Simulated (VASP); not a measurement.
## A VASP study of GaS (PBEsol + D3(BJ)): structure first, properties next

How well does PBEsol + D3(BJ) reproduce what experiment finds for GaS? The cell is relaxed first, and properties follow on it. The steps: full relaxation (PBEsol + D3(BJ)), second relaxation, single point with fields (PBEsol + D3(BJ)), band structure (PBEsol + D3(BJ)), total and projected DOS (PBEsol + D3(BJ)), vibrations at Γ (PBEsol + D3(BJ)), optical spectrum (PBEsol + D3(BJ)), band structure (PBEsol + D3(BJ) + SOC), band structure (HSE06) and band structure (TB-mBJ). The start is a cell from a database of measured crystal structures.

Calculated with VASP 6.6.1; PBEsol with D3(BJ); plane waves and PAW (Ga_d, S), in the first sound run; inputs show where later runs differ.

Experimental background.

“Photoelectric Properties of GaS1−xSex (0 ≤ x ≤ 1) Layered Crystals” (2024, pmc:11054839) reports for GaS, 2H beta layered hexagonal, by optical absorption, Tauc plot (layered crystal grown by chemical vapour transport with I2, 300 K): band gap (indirect gap from Tauc plot) 2.58 eV [Tauc extrapolation of room-temperature absorption; excitonic effects not separated].

## 1. Set-up

Before any relaxation, the start is as follows. The structure is hexagonal, space group P6_3/mmc (No. 194). Conventional cell: a = 3.585 Å, b = 3.585 Å, c = 15.500 Å, α = 90.00°, β = 90.00°, γ = 120.00°. Nearest to Ga lie 3 S at 2.34 Å and 1 Ga at 2.48 Å. S has 3 Ga at 2.34 Å nearest. Farther neighbours and most contacts between anions are not listed.

## 2. Full relaxation (PBEsol + D3(BJ))

The start need not lie at this functional's minimum. ISIF = 3 frees volume, shape and positions, and EDIFFG sets the threshold on forces and stress at which the search stops. PBEsol restores the gradient expansion of exchange and is tuned for the cells of solids. A dispersion term adds the long-range attraction that semilocal functionals lack. D3 with Becke-Johnson damping keeps a finite attraction at short range.

Contents of INCAR:

```
SYSTEM = GaS
PREC = Accurate
ENCUT = 400
EDIFF = 1E-06
NELM = 100
ISMEAR = 0
SIGMA = 0.05
LREAL = .FALSE.
ALGO = Normal
GGA = PS
IVDW = 12
NBANDS = 47
LORBIT = 11
LWAVE = .FALSE.
LCHARG = .FALSE.
KPAR = 4
IBRION = 2
NSW = 60
ISIF = 3
EDIFFG = -0.01
```

Contents of POSCAR:

```
GaS
1.0
    3.5850000000      0.0000000000      0.0000000000
   -1.7925000000      3.1047010726      0.0000000000
    0.0000000000      0.0000000000     15.5000000000
Ga S
4 4
Direct
    0.3333333333      0.6666666667      0.1700000000
    0.6666666667      0.3333333333      0.6700000000
    0.3333333333      0.6666666667      0.3300000000
    0.6666666667      0.3333333333      0.8300000000
    0.3333333333      0.6666666667      0.6000000000
    0.6666666667      0.3333333333      0.1000000000
    0.3333333333      0.6666666667      0.9000000000
    0.6666666667      0.3333333333      0.4000000000
```

Contents of KPOINTS:

```
Automatic mesh
0
Gamma
6 6 2
0 0 0
```

The projector-augmented-wave data sets are Ga_d and S (PBE family, release 64).

Command:

```
$ mpirun -np 4 vasp_std
```

Log:

```text
[banner, memory and clock lines left out]
running    4 mpi-ranks, on    1 nodes
 distrk:  each k-point on    1 cores,    4 groups
 distr:  one band on    1 cores,    1 groups

 POSCAR found type information on POSCAR GaS
 POSCAR found :  2 types and       8 ions
|                                                                             |
|               ----> ADVICE to this user running VASP <----                  |
|                                                                             |
|     You enforced a specific xc type in the INCAR file but a different       |
|     [... a line on the potential file left out ...]
|     I HOPE YOU KNOW WHAT YOU ARE DOING!                                     |
|                                                                             |

 LDA part: xc-table for (Slater+PW92), standard interpolation
 POSCAR, INCAR and KPOINTS ok, starting setup
 FFT: planning ... GRIDC
 FFT: planning ... GRID_SOFT
 FFT: planning ... GRID
 WAVECAR not read
 entering main loop
       N       E                     dE             d eps       ncg     rms          rms(c)
DAV:   1     0.676500484523E+03    0.67650E+03   -0.30095E+04  1426   0.202E+03
DAV:   2     0.760458204411E+02   -0.60045E+03   -0.57811E+03  1450   0.558E+02
DAV:   3    -0.290375747357E+02   -0.10508E+03   -0.10135E+03  1533   0.168E+02
DAV:   4    -0.368472596815E+02   -0.78097E+01   -0.77443E+01  1728   0.481E+01
DAV:   5    -0.370811009052E+02   -0.23384E+00   -0.23349E+00  1821   0.803E+00    0.129E+01
DAV:   6    -0.362345620861E+02    0.84654E+00   -0.14923E+00  1924   0.193E+01    0.833E+00
DAV:   7    -0.361469466583E+02    0.87615E-01   -0.11612E+00  1631   0.582E+00    0.111E+00
DAV:   8    -0.361352147477E+02    0.11732E-01   -0.23050E-01  1693   0.471E+00    0.126E+00
DAV:   9    -0.361360943954E+02   -0.87965E-03   -0.22785E-02  1690   0.100E+00    0.236E-01
DAV:  10    -0.361354531739E+02    0.64122E-03   -0.31380E-03  1909   0.388E-01    0.202E-01
DAV:  11    -0.361356295420E+02   -0.17637E-03   -0.17766E-03  1586   0.211E-01    0.793E-02
DAV:  12    -0.361356238898E+02    0.56522E-05   -0.12910E-04  1637   0.903E-02    0.180E-02
DAV:  13    -0.361356354026E+02   -0.11513E-04   -0.42311E-05  1650   0.343E-02    0.142E-02
DAV:  14    -0.361356355322E+02   -0.12958E-06   -0.94595E-06  1596   0.215E-02
   1 F= -.38062169E+02 E0= -.38062169E+02  d E =-.380622E+02
 curvature:   0.00 expect dE= 0.000E+00 dE for cont linesearch  0.000E+00
 trial: gam= 0.00000 g(F)=  0.107E-01 g(S)=  0.180E+00 ort = 0.000E+00 (trialstep = 0.100E+01)
 search vector abs. value=  0.191E+00
 bond charge predicted
       N       E                     dE             d eps       ncg     rms          rms(c)
DAV:   1    -0.381289875093E+02   -0.19934E+01   -0.30592E+01  1896   0.644E+01    0.900E+00
DAV:   2    -0.364840821453E+02    0.16449E+01   -0.47453E+00  1896   0.344E+01    0.396E+00
DAV:   3    -0.361362611712E+02    0.34782E+00   -0.10044E+00  2074   0.809E+00    0.131E+00
DAV:   4    -0.360971671080E+02    0.39094E-01   -0.15214E-01  1736   0.227E+00    0.924E-01
DAV:   5    -0.360858235956E+02    0.11344E-01   -0.66047E-03  2000   0.111E+00    0.444E-01
DAV:   6    -0.360837723054E+02    0.20513E-02   -0.97225E-03  1875   0.809E-01    0.130E-01
DAV:   7    -0.360838376848E+02   -0.65379E-04   -0.61302E-04  1724   0.132E-01    0.178E-01
DAV:   8    -0.360838148835E+02    0.22801E-04   -0.11543E-04  1937   0.157E-01    0.147E-01
DAV:   9    -0.360838116321E+02    0.32515E-05   -0.26548E-05  1451   0.280E-02    0.133E-01
DAV:  10    -0.360838095420E+02    0.20900E-05   -0.40902E-06  1468   0.211E-02    0.120E-01
DAV:  11    -0.360838070213E+02    0.25207E-05   -0.96192E-07   897   0.101E-02    0.110E-01
DAV:  12    -0.360838045737E+02    0.24476E-05   -0.86993E-07   854   0.661E-03    0.101E-01
DAV:  13    -0.360838003092E+02    0.42645E-05   -0.14382E-06   884   0.165E-02    0.828E-02
DAV:  14    -0.360837962513E+02    0.40579E-05   -0.47259E-06  1215   0.210E-02    0.601E-02
DAV:  15    -0.360837962545E+02   -0.32105E-08   -0.16208E-06   953   0.575E-03
   2 F= -.38126652E+02 E0= -.38126652E+02  d E =-.644831E-01
[... from here on, the cycles between the ionic steps are left out ...]
   3 F= -.38135812E+02 E0= -.38135812E+02  d E =-.736428E-01
   4 F= -.38142777E+02 E0= -.38142777E+02  d E =-.696478E-02
   5 F= -.38142986E+02 E0= -.38142986E+02  d E =-.717435E-02
   6 F= -.38145590E+02 E0= -.38145590E+02  d E =-.260344E-02
   7 F= -.38147477E+02 E0= -.38147477E+02  d E =-.449035E-02
   8 F= -.38147664E+02 E0= -.38147664E+02  d E =-.467771E-02
   9 F= -.38150232E+02 E0= -.38150232E+02  d E =-.256811E-02
  10 F= -.38153310E+02 E0= -.38153310E+02  d E =-.564606E-02
  11 F= -.38153041E+02 E0= -.38153041E+02  d E =-.537734E-02
  12 F= -.38154303E+02 E0= -.38154303E+02  d E =-.663866E-02
  13 F= -.38154349E+02 E0= -.38154349E+02  d E =-.466087E-04
 trial-energy change:   -0.000047  1 .order   -0.000058   -0.002900    0.002784
 step:   0.6417(harm=  0.6454)  dis= 0.00460  next Energy=   -38.155037 (dE=-0.734E-03)
 bond charge predicted
       N       E                     dE             d eps       ncg     rms          rms(c)
DAV:   1    -0.361002261838E+02    0.15401E-03   -0.16902E-01  1453   0.232E+00    0.428E-01
DAV:   2    -0.360998766413E+02    0.34954E-03   -0.20465E-02  1742   0.121E+00    0.221E-01
DAV:   3    -0.360992696456E+02    0.60700E-03   -0.13103E-03  1673   0.229E-01    0.126E-01
DAV:   4    -0.360989348294E+02    0.33482E-03   -0.56203E-04  1896   0.146E-01    0.467E-02
DAV:   5    -0.360989189231E+02    0.15906E-04   -0.19640E-04  1482   0.825E-02    0.230E-02
DAV:   6    -0.360989206625E+02   -0.17394E-05   -0.32728E-05  1577   0.452E-02    0.251E-02
DAV:   7    -0.360989203164E+02    0.34606E-06   -0.25822E-06  1053   0.154E-02
  14 F= -.38155039E+02 E0= -.38155039E+02  d E =-.735890E-03
 curvature:  -0.87 expect dE=-0.323E-04 dE for cont linesearch -0.325E-05
 trial: gam=-0.04751 g(F)=  0.150E-04 g(S)=  0.220E-04 ort = 0.152E-03 (trialstep = 0.114E+01)
 search vector abs. value=  0.366E-04
 reached required accuracy - stopping structural energy minimisation
```

Elapsed: 2.4 min, on 4 MPI ranks of Intel Xeon 6975P-C (Granite Rapids), shared host; peak memory 1.1 GiB; 9.4 min of CPU time.

The logs omit lines about the potential files and the build; timing stands in the text.

From OUTCAR (step 2):

```text
ion  position               nearest neighbor table
   1  0.333  0.667  0.170-   6 2.34   6 2.34   6 2.34   3 2.48
   2  0.667  0.333  0.670-   5 2.34   5 2.34   5 2.34   4 2.48
   3  0.333  0.667  0.330-   8 2.34   8 2.34   8 2.34   1 2.48
   4  0.667  0.333  0.830-   7 2.34   7 2.34   7 2.34   2 2.48
   5  0.333  0.667  0.600-   2 2.34   2 2.34   2 2.34
   6  0.667  0.333  0.100-   1 2.34   1 2.34   1 2.34
   7  0.333  0.667  0.900-   4 2.34   4 2.34   4 2.34
   8  0.667  0.333  0.400-   3 2.34   3 2.34   3 2.34

  LATTYP: Found a hexagonal cell.
 ALAT       =     3.5850000000
 C/A-ratio  =     4.3235704324

 Subroutine GETGRP returns: Found 24 space group operations
 (whereof 12 operations were pure point group operations)

The static configuration has the point symmetry D_3d.
 The point group associated with its full space group is D_6h.

 Found     14 irreducible k-points:

   k-points           NKPTS =     14   k-points in BZ     NKDIM =     14   number of bands    NBANDS=     47

   dimension x,y,z NGX =    24 NGY =   24 NGZ =  108
   dimension x,y,z NGXF=    48 NGYF=   48 NGZF=  216

   ENCUT  =  400.0 eV  29.40 Ry    5.42 a.u.   5.85  5.85 25.28*2*pi/ulx,y,z

   NELECT =      76.0000    total number of electrons

 k-points in reciprocal lattice and weights: Automatic mesh
   0.00000000  0.00000000  0.00000000       0.014
   0.16666667  0.00000000  0.00000000       0.083
   0.33333333  0.00000000  0.00000000       0.083
   0.50000000  0.00000000  0.00000000       0.042
   0.16666667  0.16666667  0.00000000       0.083
   0.33333333  0.16666667  0.00000000       0.167
   0.33333333  0.33333333  0.00000000       0.028
   0.00000000  0.00000000  0.50000000       0.014
   0.16666667  0.00000000  0.50000000       0.083
[...]
0.33333333  0.16666667  0.50000000       0.167
   0.33333333  0.33333333  0.50000000       0.028

 Edisp (eV)   -2.05397

 average (electrostatic) potential at core
       1 -65.5637       2 -65.5637       3 -65.5637       4 -65.5637       5 -87.1493
       6 -87.1493       7 -87.1493       8 -87.1493

 E-fermi :   4.8147

 k-point     1 :       0.0000    0.0000    0.0000
  band No.  band energies     occupation
    ...
     34       3.0158      2.00000
     35       3.0158      2.00000
     36       3.1204      2.00000
     37       3.1204      2.00000
     38       4.5860      2.00000
     39       6.3384      0.00000
     40       7.0875      0.00000
     41       7.3719      0.00000
     42       7.6826      0.00000
     43       9.1075      0.00000
    ...

 k-point     2 :       0.1667    0.0000    0.0000
  band No.  band energies     occupation
    ...
     34       2.5410      2.00000
     35       2.6071      2.00000
     36       2.7621      2.00000
     37       3.2493      2.00000
     38       4.3089      2.00000
     39       7.4505      0.00000
     40       7.5157      0.00000
     41       7.7148      0.00000
     42       7.8794      0.00000
     43       9.0948      0.00000
    ...

 k-point     3 :       0.3333    0.0000    0.0000
  band No.  band energies     occupation
    ...
     34       1.9363      2.00000
     35       2.1510      2.00000
     36       2.1578      2.00000
     37       3.1401      2.00000
     38       3.3002      2.00000
     39       6.1257      0.00000
     40       6.7576      0.00000
     41       6.8106      0.00000
     42       7.2925      0.00000
     43       8.4839      0.00000
    ...

 Edisp (eV)   -2.05612

  Total       0.00530     0.00530     0.05987     0.00000     0.00000    -0.00000
  in kB       0.05246     0.05246     0.59217     0.00000     0.00000    -0.00000
  external pressure =        0.23 kB  Pullay stress =        0.00 kB

  energy-cutoff  :      400.00
  volume of cell :      161.98
      direct lattice vectors                 reciprocal lattice vectors
     3.531876140  0.000000000  0.000000000     0.283135637  0.163468436 -0.000000000
    -1.765938070  3.058694460 -0.000000000    -0.000000000  0.326936872  0.000000000
     0.000000000 -0.000000000 14.994272156    -0.000000000  0.000000000  0.066692133

 POSITION                                       TOTAL-FORCE (eV/Angst)
 -----------------------------------------------------------------------------------
     -0.00000      2.03913      2.54102         0.000000      0.000000     -0.000548
      1.76594      1.01956     10.03816        -0.000000     -0.000000     -0.000548
     -0.00000      2.03913      4.95611         0.000000      0.000000      0.000548
      1.76594      1.01956     12.45325        -0.000000     -0.000000      0.000548
     -0.00000      2.03913      8.94772         0.000000     -0.000000     -0.008814
      1.76594      1.01956      1.45059         0.000000     -0.000000     -0.008814
     -0.00000      2.03913     13.54369         0.000000      0.000000      0.008814
      1.76594      1.01956      6.04655         0.000000      0.000000      0.008814
 -----------------------------------------------------------------------------------
    total drift:                               -0.000000      0.000000      0.000000

  FREE ENERGIE OF THE ION-ELECTRON SYSTEM (eV)
  ---------------------------------------------------
  free  energy   TOTEN  =       -38.1550386999 eV

  energy  without entropy=      -38.1550386999  energy(sigma->0) =      -38.15503870

 reached required accuracy - stopping structural energy minimisation

 total charge
# of ion       s       p       d       tot
------------------------------------------
    1        0.879   0.810  10.025  11.714
    2        0.879   0.810  10.025  11.714
    3        0.879   0.810  10.025  11.714
    4        0.879   0.810  10.025  11.714
    5        1.343   2.369   0.000   3.712
    6        1.343   2.369   0.000   3.712
    7        1.343   2.369   0.000   3.712
    8        1.343   2.369   0.000   3.712
--------------------------------------------------
tot          8.890  12.716  40.099  61.704

[... 3 further parts left out ...]
```

The gap is read on the k-mesh alone, so it is an upper bound where the band edges lie off the mesh. The PAW data sets were made with PBE, which is usual practice but a small mismatch for other functionals. The run keeps the 24 symmetry operations of its start, so it cannot find a distortion of lower symmetry.

The steps of the relaxation:

```
step  energy less that of the first step (eV)  largest force (eV/Å)  pressure (GPa)  volume (Å³)
   1                                   0.0000                0.2066           -2.92       172.52
   2                                  -0.0645                0.3384            1.43       162.89
   3                                  -0.0736                0.2145            0.09       165.34
   4                                  -0.0806                0.1245           -0.09       164.74
   5                                  -0.0808                0.0914           -0.10       164.82
   6                                  -0.0834                0.0671           -0.03       164.43
   7                                  -0.0853                0.0566            0.00       163.89
   8                                  -0.0855                0.0530           -0.03       163.70
   9                                  -0.0881                0.0287            0.07       163.27
  10                                  -0.0911                0.0429            0.12       162.50
  11                                  -0.0909                0.1044            0.39       160.97
  12                                  -0.0921                0.0567            0.21       161.80
  13                                  -0.0922                0.0548           -0.26       162.16
  14                                  -0.0929                0.0088            0.02       161.98
```

```
conventional cell, symmetrised  before   after  change
                         a (Å)   3.585   3.532  -1.5 %
                         b (Å)   3.585   3.532  -1.5 %
                         c (Å)  15.500  14.994  -3.3 %
              volume (Å³/atom)   21.57   20.25  -6.1 %
```

The atoms that moved most (Å, as changes of fractional coordinates times the final cell):

```
atom     dx     dy      dz  length
  S6  0.000  0.000  -0.049   0.049
  S8  0.000  0.000   0.049   0.049
  S7  0.000  0.000   0.049   0.049
  S5  0.000  0.000  -0.049   0.049
 Ga4  0.000  0.000   0.008   0.008
 Ga2  0.000  0.000  -0.008   0.008
 Ga3  0.000  0.000   0.008   0.008
 Ga1  0.000  0.000  -0.008   0.008
```

The relaxed structure:

```xyz
8
Lattice="3.5319 0.0000 0.0000 -1.7659 3.0587 0.0000 0.0000 0.0000 14.9943" Properties=species:S:1:pos:R:3 pbc="T T T"
Ga    0.0000    2.0391    2.5410
Ga    1.7659    1.0196   10.0382
Ga    0.0000    2.0391    4.9561
Ga    1.7659    1.0196   12.4532
S     0.0000    2.0391    8.9477
S     1.7659    1.0196    1.4506
S     0.0000    2.0391   13.5437
S     1.7659    1.0196    6.0465
```

A gap read on the k-mesh alone can miss the band edges.

This step gave:

```yaml
electrons: 76
bands: 47
irreducible_k_points: 14
symmetry_operations: 24
free_energy_toten: -38.16 eV
fermi_energy: 4.815 eV
pressure: 0.02324 GPa
metallic: no
valence_top_at_k: 0, 0, 0
conduction_bottom_at_k: 0.5, 0, 0
least_direct_gap_at_k: 0, 0, 0
scf_cycles_over_all_ionic_steps: 120
gap_on_the_k_mesh: 1.284 eV
least_direct_gap_on_the_k_mesh: 1.752 eV
```

It ends with a largest force of 0.009 eV/Å and a pressure of 0.02 GPa. The volume lies -6.1 % from that of the database's start, which holds the thermal and zero-point expansion of its experiment.

(Part 1 of 7 ends here.)

[Lines on the potential files, build, host, timing and source positions are cut from VASP's logs without a mark.]

[Logs are printed without paths, hosts, clocks, repeated set-up lines and the standing remarks that a program may print on its own settings, such as how far it seeks lower states.]

[Hosts, paths, dates, database ids (printed as entryN), source tags and the programs' standing remarks are cut or masked in the printed files.]

[A measured line is paired with the nearest computed mode of its activity, which favours agreement.]

[In band tables of VASP the shares of atoms and orbitals are scaled to a sum of 1 inside the atoms' spheres.]
